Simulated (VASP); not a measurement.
# Ca3GeN (P4/mmm) in VASP: a series of runs

Ca3GeN is run at these levels: PBEsol; tasks: single point.

All numbers are computed with VASP 6.6.1; they aren't measurements. Logs are shortened: lines on timing, memory, paths and dates and some standing lists are left out, and cuts for length are marked.

## Step 1: The cell of the first run

It takes space group P4/mmm (No. 123, tetragonal). Conventional cell: a = 4.377 Å, b = 4.377 Å, c = 4.567 Å, α = 90.00°, β = 90.00°, γ = 90.00°. Within 2.9 Å of Ca (site symmetry mmm) lie 2 N at 2.19 Å. Ca (site symmetry 4/mmm) has 2 N at 2.28 Å and 4 Ge at 3.09 Å and 8 Ca at 3.16 Å within 3.2 Å. Ge (site symmetry 4/mmm) has 12 Ca at 3.09 to 3.16 Å and 8 N at 3.85 Å within 4.1 Å. N (site symmetry 4/mmm) has 6 Ca at 2.19 to 2.28 Å within 2.9 Å.

## Step 2: Single point, PBEsol (strain -0.080 along x and y, -0.040 along z)

File INCAR:

```
SYSTEM = Ca3GeN
ALGO = Normal
EDIFF = 1E-6
ENCUT = 520
GGA = PS
ISIF = 2
ISMEAR = 0
LASPH = .True.
LCHARG = .False.
LREAL = .False.
LWAVE = .False.
NBANDS = 32
NELM = 60
PREC = Accurate
SIGMA = 0.15
```

File KPOINTS:

```
k-points
0
Gamma
  10 10 10
  0 0 0
```

File POSCAR:

```
Ca3GeN
1.0
    4.3767160000      0.0000000000      0.0000000000
    0.0000000000      4.3767160000      0.0000000000
    0.0000000000      0.0000000000      4.5670080000
Ca Ge N
3 1 1
Direct
    0.0000000000      0.5000000000      0.5000000000
    0.5000000000      0.0000000000      0.5000000000
    0.5000000000      0.5000000000      0.0000000000
    0.0000000000      0.0000000000      0.0000000000
    0.5000000000      0.5000000000      0.5000000000
```

Potentials or basis: VASP PAW PBE potentials, release 64 (Ca_sv, Ge_d, N).

Started as:

```console
cat potpaw_PBE.64/Ca_sv/POTCAR potpaw_PBE.64/Ge_d/POTCAR potpaw_PBE.64/N/POTCAR > POTCAR
mpirun -np 1 vasp_std > vasp.out
```

OUTCAR:

```text
SYSTEM = Ca3GeN
   EDIFF = 1E-6
   ENCUT = 520
   GGA = PS
   ISIF = 2
   ISMEAR = 0
   LASPH = .True.
   LREAL = .False.
   NELM = 60
   PREC = Accurate

 ion  position               nearest neighbor table
   1  0.000  0.500  0.500-   5 2.19   5 2.19   2 3.09   2 3.09   2 3.09   2 3.09   3 3.16   3 3.16
                             3 3.16   3 3.16
   2  0.500  0.000  0.500-   5 2.19   5 2.19   1 3.09   1 3.09   1 3.09   1 3.09   3 3.16   3 3.16
                             3 3.16   3 3.16
   3  0.500  0.500  0.000-   5 2.28   5 2.28   1 3.16   1 3.16   2 3.16   2 3.16   2 3.16   2 3.16
                             1 3.16   1 3.16
   4  0.000  0.000  0.000-
   5  0.500  0.500  0.500-   1 2.19   2 2.19   2 2.19   1 2.19   3 2.28   3 2.28

  LATTYP: Found a simple tetragonal cell.
 ALAT       =     4.3767160000
 C/A-ratio  =     1.0434782609

  Lattice vectors:

 A1 = (   4.3767160000,   0.0000000000,   0.0000000000)
 A2 = (   0.0000000000,   4.3767160000,   0.0000000000)
 A3 = (   0.0000000000,   0.0000000000,   4.5670080000)

Analysis of symmetry for initial positions (statically):
=====================================================================
 Subroutine PRICEL returns:
 Original cell was already a primitive cell.

 Routine SETGRP: Setting up the symmetry group for a
 simple tetragonal supercell.

 Subroutine GETGRP returns: Found 16 space group operations
 (whereof 16 operations were pure point group operations)
 out of a pool of 16 trial point group operations.

The static configuration has the point symmetry D_4h.

Analysis of symmetry for dynamics (positions and initial velocities):
=====================================================================
 Subroutine PRICEL returns:
 Original cell was already a primitive cell.

 Routine SETGRP: Setting up the symmetry group for a
 simple tetragonal supercell.

 Subroutine GETGRP returns: Found 16 space group operations
 (whereof 16 operations were pure point group operations)
 out of a pool of 16 trial point group operations.

The dynamic configuration has the point symmetry D_4h.

 Subroutine INISYM returns: Found 16 space group operations
 (whereof 16 operations are pure point group operations),
 and found     1 'primitive' translations

----------------------------------------------------------------------------------------

                                     Primitive cell

  volume of cell :      87.4840

  direct lattice vectors                    reciprocal lattice vectors
     4.376716000  0.000000000  0.000000000     0.228481811  0.000000000  0.000000000
     0.000000000  4.376716000  0.000000000     0.000000000  0.228481811  0.000000000
     0.000000000  0.000000000  4.567008000     0.000000000  0.000000000  0.218961736

  length of vectors
     4.376716000  4.376716000  4.567008000     0.228481811  0.228481811  0.218961736

  position of ions in fractional coordinates (direct lattice)
     0.000000000  0.500000000  0.500000000
     0.500000000  0.000000000  0.500000000
     0.500000000  0.500000000  0.000000000
     0.000000000  0.000000000  0.000000000
     0.500000000  0.500000000  0.500000000

  ion indices of the primitive-cell ions
   primitive index   ion index
                 1           1
                 2           2
                 3           3
                 4           4
                 5           5

----------------------------------------------------------------------------------------

 KPOINTS: k-points

Automatic generation of k-mesh.
 Grid dimensions read from file:
 generate k-points for:   10   10   10

 Generating k-lattice:

  Cartesian coordinates                     Fractional coordinates (reciprocal lattice)
     0.022848181  0.000000000  0.000000000     0.100000000  0.000000000  0.000000000
     0.000000000  0.022848181  0.000000000     0.000000000  0.100000000  0.000000000
     0.000000000  0.000000000  0.021896174     0.000000000  0.000000000  0.100000000

  Length of vectors
     0.022848181  0.022848181  0.021896174

  Shift w.r.t. Gamma in fractional coordinates (k-lattice)
     0.000000000  0.000000000  0.000000000

 Subroutine IBZKPT returns following result:
 ===========================================

 Found    126 irreducible k-points:

 Following reciprocal coordinates:
            Coordinates               Weight
  0.000000  0.000000  0.000000      1.000000
  0.100000  0.000000  0.000000      4.000000
  0.200000  0.000000  0.000000      4.000000
  0.300000  0.000000  0.000000      4.000000
  0.400000  0.000000  0.000000      4.000000
  0.500000  0.000000  0.000000      2.000000
[... 16 lines left out ...]
  0.100000  0.000000  0.100000      8.000000
  0.200000  0.000000  0.100000      8.000000
 [... further k-points ...]
   k-points           NKPTS =    126   k-points in BZ     NKDIM =    126   number of bands    NBANDS=     32
   number of dos      NEDOS =    301   number of ions     NIONS =      5
   total plane-waves  NPLWV =  46656
   dimension x,y,z NGX =    36 NGY =   36 NGZ =   36
   dimension x,y,z NGXF=    72 NGYF=   72 NGZF=   72
   ions per type =               3   1   1
   NGX,Y,Z   is equivalent  to a cutoff of  13.67, 13.67, 13.10 a.u.
   NGXF,Y,Z  is equivalent  to a cutoff of  27.35, 27.35, 26.21 a.u.
 SYSTEM =  Ca3GeN
   PREC   = accura    normal or accurate (medium, high low for compatibility)
   ISTART =      0    job   : 0-new  1-cont  2-samecut
   ICHARG =      2    charge: 1-file 2-atom 10-const
   ISPIN  =      1    spin polarized calculation?
   LNONCOLLINEAR =      F non collinear calculations
   LSORBIT =      F    spin-orbit coupling
   LASPH  =      T    aspherical Exc in radial PAW
   ENCUT  =  520.0 eV  38.22 Ry    6.18 a.u.   8.14  8.14  8.49*2*pi/ulx,y,z
   NELM   =     60;   NELMIN=  2; NELMDL= -5     # of ELM steps
   EDIFF  = 0.1E-05   stopping-criterion for ELM
   LREAL  =      F    real-space projection
   EDIFFG = 0.1E-04   stopping-criterion for IOM
   NSW    =      0    number of steps for IOM
   IBRION =     -1    ionic relax: 0-MD 1-quasi-New 2-CG
   NFREE  =      0    steps in history (QN), initial steepest desc. (CG)
   ISIF   =      2    stress and relaxation
   ISYM   =      2    0-nonsym 1-usesym 2-fastsym
   POTIM  = 0.5000    time-step for ionic-motion
   TEBEG  =    0.0;   TEEND  =   0.0 temperature during run
   PSTRESS=    0.0 pullay stress
   NELECT =      49.0000    total number of electrons
   NUPDOWN=      -1.0000    fix difference up-down
   EMIN   =  10.00;   EMAX   =-10.00  energy-range for DOS
   EFERMI =   0.00;   METHOD = LEGACY
   ISMEAR =     0;   SIGMA  =   0.15  broadening in eV -4-tet -1-fermi 0-gaus
   EFERMI_NEDOS =   21; number of points for ismear=-14 and -15
   IALGO  =     38    algorithm
   IMIX   =      4    mixing-type and parameters
     AMIX     =   0.40;   BMIX     =  1.00
     AMIX_MAG =   1.60;   BMIX_MAG =  1.00
  volume/ion in A,a.u.               =      17.50       118.07
  Fermi-wavevector in a.u.,A,eV,Ry     =   1.349472  2.550133 24.777242  1.821076
  Thomas-Fermi vector in A             =   2.477056
   LORBIT       =      0    0 simple, 1 ext, 2 COOP (PROOUT), +10 PAW based schemes
   GGA     = PS    functional components
   LHFCALC =     F    Hartree Fock is set to
   AEXX    =    0.0000 exact exchange contribution
   IVDW    =     0    specifies the selected vdW correction
   LEPSILON=     F    determine dielectric tensor
   LRPA    =     F    only Hartree local field effects (RPA)
 non-spin polarized calculation
 Gauss-broadening in eV      SIGMA  =   0.15
  energy-cutoff  :      520.00
  volume of cell :       87.48
 maximum number of plane-waves:      2416
 NGX is ok and might be reduce to    36
   NGX = 17   NGY = 17   NGZ = 17

 number of electron      49.0000009 magnetization

 Free energy of the ion-electron system (eV)
  ---------------------------------------------------
  ext. energy  EPLUGINS =         0.00000000
  ---------------------------------------------------
  free energy    TOTEN  =       -22.83762367 eV

  energy without entropy =      -22.80211020  energy(sigma->0) =      -22.81986693

 E-fermi :   4.2889     XC(G=0): -10.7387

 val. band max:        4.2807629605   @ k =   0.2000   0.0000   0.2000
 cond. band min:       4.2929402467   @ k =   0.4000   0.1000   0.1000
 fundamental gap:      0.0121772862
 Fermi energy:         4.2888740181

 k-point     1 :       0.0000    0.0000    0.0000
  band No.  band energies     occupation
      1     -34.5798      2.00000
      2     -34.3327      2.00000
      3     -34.2022      2.00000
      4     -18.5598      2.00000
      5     -18.5535      2.00000
      6     -18.5357      2.00000
[... 24 lines left out ...]
     31       8.5267      0.00000
     32       9.8693      0.00000

 k-point     2 :       0.1000    0.0000    0.0000
  band No.  band energies     occupation
      1     -34.5764      2.00000
      2     -34.3313      2.00000
      3     -34.2067      2.00000
      4     -18.5604      2.00000
      5     -18.5533      2.00000
      6     -18.5361      2.00000
[... 24 lines left out ...]
     31       8.9025      0.00000
     32       9.9819      0.00000

 k-point     3 :       0.2000    0.0000    0.0000
  band No.  band energies     occupation
      1     -34.5673      2.00000
      2     -34.3268      2.00000
      3     -34.2197      2.00000
      4     -18.5618      2.00000
      5     -18.5531      2.00000
      6     -18.5372      2.00000
[... 24 lines left out ...]
     31       9.5808      0.00000
     32       9.7408      0.00000

 k-point     4 :       0.3000    0.0000    0.0000
  band No.  band energies     occupation
      1     -34.5555      2.00000
      2     -34.3186      2.00000
      3     -34.2388      2.00000
      4     -18.5635      2.00000
      5     -18.5528      2.00000
      6     -18.5386      2.00000
[... 654 lines left out ...]
     31       8.8528      0.00000
     32       9.7747      0.00000

 k-point    23 :       0.1000    0.0000    0.1000
  band No.  band energies     occupation
      1     -34.5721      2.00000
      2     -34.3356      2.00000
      3     -34.2067      2.00000
      4     -18.5604      2.00000
      5     -18.5536      2.00000
      6     -18.5364      2.00000
[... 24 lines left out ...]
     31       9.1651      0.00000
     32       9.8754      0.00000

 k-point    24 :       0.2000    0.0000    0.1000
  band No.  band energies     occupation
      1     -34.5634      2.00000
      2     -34.3305      2.00000
      3     -34.2196      2.00000
      4     -18.5618      2.00000
      5     -18.5533      2.00000
      6     -18.5373      2.00000
[... 24 lines left out ...]
     31       9.6941      0.00000
     32       9.8330      0.00000

 [... further k-points ...]

------------------------ aborting loop because EDIFF is reached ----------------------------------------

  FORCE on cell =-STRESS in cart. coord.  units (eV):
  Direction    XX          YY          ZZ          XY          YZ          ZX
  --------------------------------------------------------------------------------------
  -------------------------------------------------------------------------------------
  Total       11.9621779     11.9621779      8.2283951      0.0000000     -0.0000000     -0.0000000
  in kB      219.0747539    219.0747539    150.6944339      0.0000000     -0.0000000     -0.0000000
  external PRESSURE =     196.2813139 kB  Pullay stress =       0.0000000 kB

 VOLUME and BASIS-vectors are now :
 -----------------------------------------------------------------------------
  energy-cutoff  :      520.00
  volume of cell :       87.48
      direct lattice vectors                 reciprocal lattice vectors
     4.376716000  0.000000000  0.000000000     0.228481811  0.000000000  0.000000000
     0.000000000  4.376716000  0.000000000     0.000000000  0.228481811  0.000000000
     0.000000000  0.000000000  4.567008000     0.000000000  0.000000000  0.218961736

 POSITION                                       TOTAL-FORCE (eV/Angst)
 -----------------------------------------------------------------------------------
      0.00000      2.18836      2.28350         0.000000      0.000000      0.000000
      2.18836      0.00000      2.28350         0.000000      0.000000      0.000000
      2.18836      2.18836      0.00000         0.000000      0.000000      0.000000
      0.00000      0.00000      0.00000         0.000000      0.000000      0.000000
      2.18836      2.18836      2.28350         0.000000      0.000000      0.000000
 -----------------------------------------------------------------------------------
    total drift:                                0.000000      0.000000      0.000000

  FREE ENERGIE OF THE ION-ELECTRON SYSTEM (eV)
  ---------------------------------------------------
  free  energy   TOTEN  =       -22.8376236652 eV

  energy  without entropy=      -22.8021101987  energy(sigma->0) =      -22.81986693
```

Wall time 4.9 min (1 thread of Intel Xeon Platinum 8124M at 3.00GHz (Skylake/Cascade Lake), shared host); peak memory 0.45 GiB.

What came out:

| Quantity | Value |
| --- | --- |
| Free energy | -22.8376 eV |
| Pressure | 19.6 GPa |
| Band gap on the k mesh | zero (an odd number of electrons rules out a gap without spin polarisation) |

Caveat: the cell differs from its parent crystal (strain -0.080 along x and y, -0.040 along z); the stress differs along the axes, from 15 to 22 GPa; the PAW data sets were made with another functional, which shifts forces and pressure a little.

(Part 1 of 2 ends here.)
